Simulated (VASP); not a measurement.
# GaN (P6_3mc) in VASP: settings compared, part 2 of 2

VASP 6.6.1. The steps go on from the part before.

## Step 4: Single point, BLYP+D3(BJ)

This run uses another cell than the first one, of 11.59 Å³/atom, 1.025 times its volume.

The input, INCAR:

```
PREC = Accurate ; ENCUT = 520
EDIFF = 1E-6 ; ISMEAR = -1
SIGMA = 0.05 ; LREAL = F
LASPH = T ; NELM = 60
ALGO = Normal ; ISIF = 2
LWAVE = F ; LCHARG = T
GGA = B5 ; ALDAX = 1.0
AGGAX = 1.0 ; AGGAC = 1.0
ALDAC = 0.0 ; IVDW = 12
LELF = T ; LVHAR = T
VDW_S6 = 1.0 ; VDW_S8 = 2.6996
VDW_A1 = 0.4298 ; VDW_A2 = 4.2359
NBANDS = 26
```

The input, KPOINTS:

```
Automatic mesh
0
Gamma
  10 10 5
```

The input, POSCAR:

```
GaN
1.0
    3.2012367528      0.0000000000      0.0000000000
   -1.6006183764      2.7723523515      0.0000000000
    0.0000000000      0.0000000000      5.2256180820
Ga N
2 2
Direct
    0.6666666667      0.3333333333      0.4994171661
    0.3333333333      0.6666666667     -0.0005828339
    0.6666666667      0.3333333333      0.8755828339
    0.3333333333      0.6666666667      0.3755828339
```

Potentials or basis: VASP PAW PBE potentials, release 64 (Ga_d, N).

Launch:

```bash
> cat potpaw_PBE.64/Ga_d/POTCAR potpaw_PBE.64/N/POTCAR > POTCAR
> mpirun -np 1 vasp_std > vasp.out
```

OUTCAR:

```text
PREC = Accurate
   ENCUT = 520
   EDIFF = 1E-6
   ISMEAR = -1
   LREAL = F
   LASPH = T
   NELM = 60
   ISIF = 2
   GGA = B5
   IVDW = 12
 IVDW          = 12

 ion  position               nearest neighbor table
   1  0.667  0.333  0.499-   4 1.96   4 1.96   4 1.96   3 1.97
   2  0.333  0.667  0.999-   3 1.96   3 1.96   3 1.96   4 1.97
   3  0.667  0.333  0.876-   2 1.96   2 1.96   2 1.96   1 1.97
   4  0.333  0.667  0.376-   1 1.96   1 1.96   1 1.96   2 1.97

  LATTYP: Found a hexagonal cell.
 ALAT       =     3.2012367528
 C/A-ratio  =     1.6323747619

  Lattice vectors:

 A1 = (   3.2012367528,   0.0000000000,   0.0000000000)
 A2 = (  -1.6006183764,   2.7723523515,   0.0000000000)
 A3 = (   0.0000000000,   0.0000000000,   5.2256180820)

Analysis of symmetry for initial positions (statically):
=====================================================================
 Subroutine PRICEL returns:
 Original cell was already a primitive cell.

 Routine SETGRP: Setting up the symmetry group for a
 hexagonal supercell.

[... 170 lines left out ...]
  energy without entropy =      -21.97371441  energy(sigma->0) =      -21.97371441

 E-fermi :   6.5219     XC(G=0): -11.0311

 val. band max:        5.5593181283   @ k =   0.0000   0.0000   0.0000
 cond. band min:       7.4388630221   @ k =   0.0000   0.0000   0.0000
 fundamental gap:      1.8795448939
 Fermi energy:         6.5219117389

 k-point     1 :       0.0000    0.0000    0.0000
  band No.  band energies     occupation
      1     -10.2107      2.00000
      2      -9.4246      2.00000
      3      -7.9774      2.00000
      4      -7.9616      2.00000
      5      -7.9616      2.00000
      6      -7.9040      2.00000
[... 685 lines left out ...]
     25      17.4865      0.00000
     26      18.7440      0.00000

 [... further k-points ...]

------------------------ aborting loop because EDIFF is reached ----------------------------------------

 Edisp (eV)   -2.20379

 E8    (eV) :    -1.5636

  FORCE on cell =-STRESS in cart. coord.  units (eV):
  Direction    XX          YY          ZZ          XY          YZ          ZX
  --------------------------------------------------------------------------------------
  -------------------------------------------------------------------------------------
  Total       0.40840     0.40840     0.39802     0.00000     0.00000     0.00000
  in kB      14.10897    14.10897    13.75042     0.00000     0.00000     0.00000
  external pressure =       13.99 kB  Pullay stress =        0.00 kB

 VOLUME and BASIS-vectors are now :
 -----------------------------------------------------------------------------
  energy-cutoff  :      520.00
  volume of cell :       46.38
      direct lattice vectors                 reciprocal lattice vectors
     3.201236753  0.000000000  0.000000000     0.312379270  0.180352256  0.000000000
    -1.600618376  2.772352351  0.000000000     0.000000000  0.360704511  0.000000000
     0.000000000  0.000000000  5.225618082     0.000000000  0.000000000  0.191364923

 POSITION                                       TOTAL-FORCE (eV/Angst)
 -----------------------------------------------------------------------------------
      1.60062      0.92412      2.60976         0.000000     -0.000000      0.003209
     -0.00000      1.84823      5.22257        -0.000000      0.000000      0.003209
      1.60062      0.92412      4.57546        -0.000000      0.000000     -0.003209
     -0.00000      1.84823      1.96265         0.000000      0.000000     -0.003209
 -----------------------------------------------------------------------------------
    total drift:                               -0.000001     -0.000001      0.000054

  FREE ENERGIE OF THE ION-ELECTRON SYSTEM (eV)
  ---------------------------------------------------
  free  energy   TOTEN  =       -24.1775033246 eV

  energy  without entropy=      -24.1775033245  energy(sigma->0) =      -24.17750332
```

It took 27 s on 1 thread of Intel Xeon 6975P-C (Granite Rapids), shared host; peak memory 0.19 GiB.

Results:

- Free energy: -24.1775 eV
- Pressure: 1.4 GPa
- Largest force: 0.003 eV/Å
- Band gap on the k mesh: 1.88 eV, direct
- Dispersion energy per atom: -0.551 eV

Forces in eV/Å, atoms in the order of the input:
```
Ga   0.000  0.000  0.003
Ga   0.000  0.000  0.003
N    0.000  0.000 -0.003
N    0.000  0.000 -0.003
```

Caveat: the PAW data sets were made with another functional, which shifts forces and pressure a little.

## Step 5: Summary

| level | cell | smearing | gap on the mesh (eV) | pressure (GPa) |
| --- | --- | --- | --- | --- |
| PBE | a = 3.180, b = 3.180, c = 5.166 Å, angles 90.0, 90.0, 120.0°, 4 atoms | gaussian 0.029 eV | 1.97 | 7.4 |
| BLYP+D4 | a = 3.182, b = 3.182, c = 5.194 Å, angles 90.0, 90.0, 120.0°, 4 atoms | fermi-dirac 0.05 eV | 2.01 | 1.5 |
| BLYP+D3(BJ) | a = 3.201, b = 3.201, c = 5.226 Å, angles 90.0, 90.0, 120.0°, 4 atoms | fermi-dirac 0.05 eV | 1.88 | 1.4 |

Alike in all rows: task single point; potentials or basis VASP PAW PBE potentials, release 64 (Ga_d, N); no spin polarisation; k mesh 10 × 10 × 5; cutoff (eV) 520.

Caveats: the PAW data sets were made with another functional, which shifts forces and pressure a little (some runs).

Total energies depend on the potentials used, so only differences within one code and one set of settings carry meaning.

## Step 6: How close it comes

Step 3. Against the measured gap of GaN, 3.503 eV (direct; quoted in “Studying electronic properties in GaN without electrical contacts using γ-γ vs e−-γ Perturbed Angular Correlations”, 2019, pmc:6823545), the calculated 2.01 eV is off by -1.50 eV. Spin-orbit coupling on Ga is left out. The value is that of BLYP+D4, without temperature or zero-point motion. Semilocal functionals fall short of measured gaps as a rule.

Step 4. Against the measured gap of GaN, 3.503 eV (direct; quoted in “Studying electronic properties in GaN without electrical contacts using γ-γ vs e−-γ Perturbed Angular Correlations”, 2019, pmc:6823545), the calculated 1.88 eV is off by -1.62 eV. Spin-orbit coupling on Ga is left out. The value is that of BLYP+D3(BJ), without temperature or zero-point motion. Semilocal functionals fall short of measured gaps as a rule.
